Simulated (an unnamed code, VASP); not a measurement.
# GaS: VASP beside the unnamed code

One calculation is typed for both programs; each brings its own data sets. How far apart do they land? The cell is taken from a series of runs on this material, whose earlier steps may have relaxed, scaled, displaced or heated it; both programs get it as it stands.

Main program and level: unnamed code; plane waves, with VASP 6.6.1 beside it; PBE with D3(BJ).

## Step 1: Set-up

The structure is hexagonal, space group P6_3/mmc (No. 194). The conventional cell has a = 3.585 Å, b = 3.585 Å, c = 15.500 Å, α = 90.00°, β = 90.00°, γ = 120.00°. Ga has 3 S at 2.34 Å and 1 Ga at 2.48 Å nearest. S has 3 Ga at 2.34 Å nearest. Farther neighbours and most contacts between anions are not listed.

Structure file:

```cif
data_structure
_symmetry_space_group_name_H-M 'P6_3/mmc'
_symmetry_Int_Tables_number 194
_cell_length_a 3.5850
_cell_length_b 3.5850
_cell_length_c 15.5000
_cell_angle_alpha 90.000
_cell_angle_beta 90.000
_cell_angle_gamma 120.000
_cell_volume 172.52
loop_
_atom_site_label
_atom_site_type_symbol
_atom_site_symmetry_multiplicity
_atom_site_Wyckoff_symbol
_atom_site_fract_x
_atom_site_fract_y
_atom_site_fract_z
_atom_site_occupancy
Ga1 Ga 4 f 0.33333 0.66667 0.17000 1
S1 S 4 f 0.33333 0.66667 0.60000 1
```

## Step 2: unnamed code: relaxation of cell and atoms, PBE with D3(BJ)

The unnamed code runs on its default PAW (the set named soft_2) files.

The relaxed volume is the usual yardstick between codes: in a stiff, nearly cubic crystal its relative difference is about their pressure difference at one cell divided by the bulk modulus.

Contents of input.yaml:

```yaml
crystal:
  lattice:
    - [3.585, 0.0, 0.0]
    - [-1.7925, 3.1047010726, 0.0]
    - [0.0, 0.0, 15.5]
  atoms:
    - { symbol: Ga, position: [0.3333333333, 0.6666666667, 0.17] }
    - { symbol: Ga, position: [0.6666666667, 0.3333333333, 0.67] }
    - { symbol: Ga, position: [0.3333333333, 0.6666666667, 0.33] }
    - { symbol: Ga, position: [0.6666666667, 0.3333333333, 0.83] }
    - { symbol: S, position: [0.3333333333, 0.6666666667, 0.6] }
    - { symbol: S, position: [0.6666666667, 0.3333333333, 0.1] }
    - { symbol: S, position: [0.3333333333, 0.6666666667, 0.9] }
    - { symbol: S, position: [0.6666666667, 0.3333333333, 0.4] }
kpoints:
  mp_grid: { grid: [9, 9, 2] }
hamiltonian:
  xc: pbe
  dispersion: d3bj
scf:
  occupations: { method: gaussian, width: 0.02 }
output:
  forces: true
  stress: true
  eigenvalues: true
relax:
  adjacent_minimum: "off"
  f_tol: 0.005
  max_steps: 60
  cell: { stress_tol: 0.03 }
```

On the command line:

```sh
dft run input.yaml --threads 4 --pin off --max-ram 16384MiB --backend cpu --events-out ev --progress --plain --runs-dir out
```

Numbers of over 12 decimals in the logs are rounded to 6 here.

The log of the run:

```text
Engine: dft, aarch64-unknown-linux-gnu
Pseudopotentials: kind: paw
Pseudopotential: Ga, paw, valence charge 13, recommended cutoff 420 eV (normal), Ga.paw
Pseudopotential: S, paw, valence charge 6, recommended cutoff 420 eV (normal), S.paw
Functional definition: PBE
  parameter kappa = 0.804
  parameter beta = 0.066725
  exchange = pbe_x(kappa = kappa, mu = beta*pi^2/3)
  correlation = pbe_c(beta = beta)
Crystal: 8 atoms, lattice volume = 172.520 Å³
Basis set: ecut = 420 eV, 3333 PW (Γ), exchange–correlation on 48×48×216 points (8 copies of the dense FFT grid, shifted against one another)
Bands: 46, of which v1, the nominal top of the filled ones, is band 38 counted from 1 (37 counted from 0)
Symmetry: 24 space group operations
Space group: P63/mmc (ITA 194), of the structure as read, at distance tolerance 5.6e-5 Å
k-points: 24 of 162
Non-local potential: Ga, projectors of the file, l = 0: 2, l = 1: 2, l = 2: 3, l = 3: 1
Non-local potential: S, projectors of the file, l = 0: 2, l = 1: 2, l = 2: 2
PAW form: soft (Blöchl's): semilocal exchange-correlation on the pseudo side does not see the compensation charge
PAW one-centre angular grid: Ga, 590 points (default); XC on 64 Gauss nodes
PAW one-centre angular grid: S, 110 points (default); XC on 64 Gauss nodes
Initial density: superposition of atomic densities (neutral atoms: chi_scale 0, normalization atom), corrected by the library's trained network
Initial wavefunctions: pseudopotential atomic-orbital guess
Functional: x = pbe(κ = 0.804, μ = 0.219515), c = pbe(β = 0.066725)
SCF iter   1: F=—  HF=-18747.651622 eV  |F-HF|=—  |Δ(HF+E_count)|=         —  Δρ=1.30e-3  dr2=2.63e-3  ethr=1.77e-3  ⟨swp⟩=7.1  Hψ=4384  notcnv=0  defer=1
preconditioner: auto → Resta (q_TF=auto, 2.380 Å⁻¹)  ε∞=4.0  [insulator: Δε(μ)=1.580 eV  Ē_g=14.151 eV  σ=0.020 eV  W_gap=1.00  n_scr=52 (ndim 8)  ℏωp=24.6 eV  f_vac=0.035  D(μ)=0.00/eV (n_scr^D=0)  ε∞_Penn≈4.0]
SCF iter   2: F=—  HF=-18747.650900 eV  |F-HF|=—  |Δ(HF+E_count)|=   7.22e-4  Δρ=6.88e-4  dr2=5.94e-4  ethr=3.45e-6  ⟨swp⟩=2.0  Hψ=2261  notcnv=0  defer=46
SCF iter   3: F=—  HF=-18747.651281 eV  |F-HF|=—  |Δ(HF+E_count)|=   3.82e-4  Δρ=2.27e-4  dr2=6.46e-5  ethr=7.81e-7  ⟨swp⟩=2.0  Hψ=1930  notcnv=0  defer=46
SCF iter   4: F=—  HF=-18747.651366 eV  |F-HF|=—  |Δ(HF+E_count)|=   8.41e-5  Δρ=7.86e-5  dr2=8.40e-6  ethr=8.50e-8  ⟨swp⟩=2.0  Hψ=1928  notcnv=0  defer=46
SCF iter   5: F=—  HF=-18747.651373 eV  |F-HF|=—  |Δ(HF+E_count)|=   7.60e-6  Δρ=2.94e-5  dr2=1.66e-6  ethr=1.10e-8  ⟨swp⟩=2.0  Hψ=1917  notcnv=0  defer=46
SCF iter   6: F=—  HF=-18747.651376 eV  |F-HF|=—  |Δ(HF+E_count)|=   2.42e-6  Δρ=6.91e-6  dr2=1.06e-7  ethr=2.18e-9  ⟨swp⟩=2.0  Hψ=1416  notcnv=0  defer=46
SCF iter   7: F=-18747.651376 eV  HF=-18747.651376 eV  |F-HF|=2.39e-9  |Δ(HF+E_count)|=   1.72e-7  Δρ=1.68e-6  dr2=9.90e-9  ethr=1.32e-10  ⟨swp⟩=8.2  Hψ=4481  notcnv=0
SCF 1 converged in 7 iterations: F = -18747.651376 eV  dr2 = 9.90e-9
  greatest PAW one-centre occupation: 0.995 electrons in one spin orbital (limit 2), on the Ga atom at site 2 (counted from 0), in its partial waves of l = 2
relax step   1: F+E_penalty+E_count = -18747.65137572 eV  Δ(F+E_penalty+E_count) = +0.000e0 eV  max|allowed force component| = 2.487e-1 eV/Å  Δτ_max = 0.0000 Å  P = -0.008 GPa  Ω = 172.520 Å³  (7 SCF iters, dr2 threshold 1.00e-7 eV, accepted)
[...]
relax step   3: F+E_penalty+E_count = -18747.65893489 eV  Δ(F+E_penalty+E_count) = -4.582e-4 eV  max|allowed force component| = 1.467e-2 eV/Å  Δτ_max = 0.0137 Å  P = +0.026 GPa  Ω = 172.094 Å³  energy of the carried Pulay correction = +8.368e-5 eV  (6 SCF iters, dr2 threshold 6.44e-8 eV, accepted)
[...]
relax step   4: F+E_penalty+E_count = -18747.65898329 eV  Δ(F+E_penalty+E_count) = -4.840e-5 eV  max|allowed force component| = 6.300e-4 eV/Å  Δτ_max = 0.0046 Å  P = +0.008 GPa  Ω = 172.455 Å³  energy of the carried Pulay correction = +1.294e-5 eV  (6 SCF iters, dr2 threshold 1.35e-8 eV, accepted)
[...]
relax step   5: F+E_penalty+E_count = -18747.65896498 eV  Δ(F+E_penalty+E_count) = +1.831e-5 eV  max|allowed force component| = 6.363e-4 eV/Å  Δτ_max = 0.0000 Å  P = +0.009 GPa  Ω = 172.455 Å³  stress off target by 1.42e-2 GPa  SCF on the basis re-selected at this cell (its energy is not comparable with the rows above)  (6 SCF iters)
basis re-selected at this cell: Δ(F+E_penalty+E_count) = +1.831e-5 eV, ΔP = +0.000 GPa vs the last step (what re-selecting the basis moved, of the pressure what is left beyond the Pulay correction that the steps carried, after the strain that the cell walked since its last selection, with what the two solves' SCF thresholds leave and, on support functions, any second-order correction that the steps lacked; it is no m [...]
SCF converged after 6 iterations
Free energy (F): -18747.658965 eV
Harris-Foulkes:  -18747.658965 eV  (|F-HF|=2.18e-11)
Internal energy: -18747.658965 eV  (E = F + TS)
E sigma→0 (E₀):  -18747.658965 eV
Fermi energy:    7.133422 eV
--- Per-component energies (eV) ---
  E_band       = -315.494049
  E_kinetic    = 888.796560
  E_local      = -10024.024422  (includes V_loc(G=0)·N_el)
  E_nonlocal   = 1815.228045
  E_hartree    = 4626.314281
  E_xc         = -663.750139
  E_vxc        = -580.288764  (∫ρ·V_xc dr)
  E_paw        = -10358.470996  (= ΣΔE_a)
  E_vpaw       = -1667.833860  (= ΣTr[D̂ρ^β])
  E_aug_tail   = -0.000450  (compensation charges beyond the density's cutoff)
  E_ewald      = -5029.568129
  E_disp       = -2.183713  (pairwise vdW)
  E_smearing   = -0.000000  (= −TS)
  E_closure    = 0.000000  (closes the sum)
  Σ components = -18747.658965   (vs F -18747.658965, Δ=0.00e0)
--- Forces (eV/Å), atoms counted from 1 ---
  atom   1  Ga     0.00000000     0.00000000    -0.00063630
  atom   2  Ga    -0.00000000    -0.00000000    -0.00063630
  atom   3  Ga    -0.00000000     0.00000000     0.00063630
  atom   4  Ga    -0.00000000    -0.00000000     0.00063630
  atom   5  S     -0.00000000     0.00000000    -0.00002361
  atom   6  S      0.00000000    -0.00000000    -0.00002361
  atom   7  S     -0.00000000     0.00000000     0.00002361
  atom   8  S      0.00000000    -0.00000000     0.00002361
  max |Σ_I F_I| component: 4.63e-17 eV/Å
--- Stress (GPa, compression-positive) ---
        0.014177       0.000000       0.000000
        0.000000       0.014177       0.000000
        0.000000       0.000000      -0.002542
  P = ⅓ Tr σ = 0.0086 GPa (0.086 kbar)
--- Band table (eV; the first three rows and the last of 24) ---
  k-point 0: bands = [... 34 lower, 4.8963, 4.9337, 4.9337, 6.3486, 8.0018, 8.6908, 9.1854, 9.3963, ... 4 higher]
  k-point 1: bands = [... 34 lower, 4.9025, 4.9025, 5.6248, 5.6248, 8.4356, 8.4356, 9.2732, 9.2732, ... 4 higher]
  k-point 2: bands = [... 34 lower, 4.6494, 4.7716, 5.1843, 6.2615, 8.6957, 9.1735, 9.6863, 9.8995, ... 4 higher]
  k-point 23: bands = [... 34 lower, 3.7992, 3.7992, 4.4850, 4.4850, 8.3234, 8.3234, 9.4568, 9.4568, ... 4 higher]
--- Relaxed structure (4 steps of the walk, 4 accepted, 1 SCFs on fresh bases) ---
  F+E_penalty+E_count = -18747.65896498 eV   max|allowed force component| = 6.363e-4 eV/Å   (the final SCF, on the basis selected at the relaxed cell)
  cell:  # Å, volume = 172.4545 Å³
    - [3.590077, 0, 0.0]
    - [-1.795039, 3.109098, 0.0]
    - [0.0, 0.0, 15.450278]
  atoms:
    - { symbol: Ga, position: [0.333333, 0.666667, 0.170781] }
    - { symbol: Ga, position: [0.666667, 0.333333, 0.670781] }
    - { symbol: Ga, position: [0.333333, 0.666667, 0.329219] }
    - { symbol: Ga, position: [0.666667, 0.333333, 0.829219] }
    - { symbol: S, position: [0.333333, 0.666667, 0.600345] }
    - { symbol: S, position: [0.666667, 0.333333, 0.100345] }
    - { symbol: S, position: [0.333333, 0.666667, 0.899655] }
    - { symbol: S, position: [0.666667, 0.333333, 0.399655] }
```

The job ended after 16 s (4 threads of Arm Neoverse V1, shared host; peak memory 0.6 GiB).

## Step 3: VASP: relaxation of cell and atoms, PBE with D3(BJ)

The same cell, functional, mesh and smearing now go to VASP, with its own data sets.

Lines of VASP's logs that name or quote its potential files are left out.

Contents of INCAR:

```
SYSTEM = GaS
PREC = Accurate
ENCUT = 500
EDIFF = 1E-07
NELM = 120
ISMEAR = 0
SIGMA = 0.02
LREAL = .FALSE.
ALGO = Normal
GGA = PE
IVDW = 12
NBANDS = 47
LORBIT = 11
LWAVE = .FALSE.
LCHARG = .FALSE.
ISIF = 3
IBRION = 2
NSW = 80
EDIFFG = -0.005
LASPH = .TRUE.
GGA_COMPAT = .FALSE.
NELMIN = 4
EFERMI = MIDGAP
KPAR = 2
```

Contents of POSCAR:

```
GaS
1.0
    3.5850000000      0.0000000000      0.0000000000
   -1.7925000000      3.1047010000      0.0000000000
    0.0000000000      0.0000000000     15.5000000000
Ga S
4 4
Direct
    0.3333334943      0.6666666667      0.1700000000
    0.6666668277      0.3333333333      0.6700000000
    0.3333334943      0.6666666667      0.3300000000
    0.6666668277      0.3333333333      0.8300000000
    0.3333334943      0.6666666667      0.6000000000
    0.6666668277      0.3333333333      0.1000000000
    0.3333334943      0.6666666667      0.9000000000
    0.6666668277      0.3333333333      0.4000000000
```

Contents of KPOINTS:

```
Automatic mesh
0
Gamma
9 9 2
0 0 0
```

PAW data sets: Ga_d and S (PBE family, release 64).

On the command line:

```sh
mpirun -np 2 vasp_std
```

The log of the run:

```text
[banner, memory and clock lines left out]
running    2 mpi-ranks, on    1 nodes
 distrk:  each k-point on    1 cores,    2 groups
 distr:  one band on    1 cores,    1 groups

 POSCAR found type information on POSCAR GaS
 POSCAR found :  2 types and       8 ions
 LDA part: xc-table for (Slater+PW92), standard interpolation
 POSCAR, INCAR and KPOINTS ok, starting setup
 FFT: planning ... GRIDC
 FFT: planning ... GRID_SOFT
 FFT: planning ... GRID
 WAVECAR not read
 entering main loop
       N       E                     dE             d eps       ncg     rms          rms(c)
DAV:   1     0.749783558789E+03    0.74978E+03   -0.34179E+04  2469   0.233E+03
DAV:   2     0.992279675305E+02   -0.65056E+03   -0.62519E+03  2392   0.635E+02
DAV:   3    -0.243058556636E+02   -0.12353E+03   -0.11866E+03  2718   0.185E+02
DAV:   4    -0.338241481469E+02   -0.95183E+01   -0.94337E+01  2865   0.523E+01
DAV:   5    -0.341682217838E+02   -0.34407E+00   -0.34370E+00  3127   0.969E+00    0.133E+01
DAV:   6    -0.332558782131E+02    0.91234E+00   -0.17266E+00  3348   0.190E+01    0.881E+00
DAV:   7    -0.332235061764E+02    0.32372E-01   -0.13765E+00  2597   0.551E+00    0.140E+00
DAV:   8    -0.332088387740E+02    0.14667E-01   -0.25827E-01  2912   0.483E+00    0.139E+00
DAV:   9    -0.332110834256E+02   -0.22447E-02   -0.28917E-02  2777   0.122E+00    0.306E-01
DAV:  10    -0.332100941283E+02    0.98930E-03   -0.41046E-03  3358   0.469E-01    0.310E-01
DAV:  11    -0.332103874889E+02   -0.29336E-03   -0.20082E-03  2638   0.239E-01    0.172E-01
DAV:  12    -0.332104515225E+02   -0.64034E-04   -0.13985E-04  3052   0.122E-01    0.226E-02
DAV:  13    -0.332104698663E+02   -0.18344E-04   -0.47583E-05  2873   0.411E-02    0.135E-02
DAV:  14    -0.332104726540E+02   -0.27877E-05   -0.96451E-06  2758   0.186E-02    0.529E-03
DAV:  15    -0.332104730463E+02   -0.39234E-06   -0.11916E-06  2855   0.636E-03    0.254E-03
DAV:  16    -0.332104732330E+02   -0.18666E-06   -0.51089E-07  2225   0.383E-03    0.908E-04
DAV:  17    -0.332104731453E+02    0.87706E-07   -0.56211E-08  1617   0.170E-03
   1 F= -.35391969E+02 E0= -.35391969E+02  d E =-.353920E+02
[...]
2 F= -.35398486E+02 E0= -.35398486E+02  d E =-.651750E-02
[...]
3 F= -.35399123E+02 E0= -.35399123E+02  d E =-.715374E-02
[...]
4 F= -.35399408E+02 E0= -.35399408E+02  d E =-.285094E-03
[...]
5 F= -.35399458E+02 E0= -.35399458E+02  d E =-.335785E-03
[...]
6 F= -.35399458E+02 E0= -.35399458E+02  d E =-.335737E-03
 curvature:  -0.36 expect dE=-0.260E-05 dE for cont linesearch -0.113E-05
 ZBRENT: accuracy reached
 trial: gam=-0.05256 g(F)=  0.670E-05 g(S)=  0.608E-06 ort = 0.568E-04 (trialstep = 0.899E+00)
 search vector abs. value=  0.414E-05
 bond charge predicted
       N       E                     dE             d eps       ncg     rms          rms(c)
DAV:   1    -0.332091550662E+02   -0.20925E-03   -0.22879E-04  2619   0.106E-01    0.130E-02
DAV:   2    -0.332091535336E+02    0.15326E-05   -0.25089E-05  3152   0.488E-02    0.588E-03
DAV:   3    -0.332091526450E+02    0.88858E-06   -0.25237E-06  3205   0.129E-02    0.252E-03
DAV:   4    -0.332091523541E+02    0.29089E-06   -0.68493E-07  2330   0.528E-03    0.869E-04
DAV:   5    -0.332091522548E+02    0.99297E-07   -0.49560E-08  1289   0.309E-03
   7 F= -.35399463E+02 E0= -.35399463E+02  d E =-.458680E-05
 ZBRENT: can't locate minimum, use default step
 trial-energy change:   -0.000005  1 .order   -0.000004   -0.000004   -0.000004
 step:   3.5954(harm= 10.2365)  dis= 0.00074  next Energy=   -35.399481 (dE=-0.221E-04)
 reached required accuracy - stopping structural energy minimisation
```

(Continued in part 2 of 2.)

[Lines on the potential files, build, host, timing and source positions are cut from VASP's logs without a mark.]

[Logs are printed without paths, hosts, clocks, repeated set-up lines and the standing remarks that a program may print on its own settings, such as how far it seeks lower states.]

[Hosts, paths, dates, database ids (printed as entryN), source tags and the programs' standing remarks are cut or masked in the printed files.]

[VASP runs that did not converge can be left out without a line of their own.]
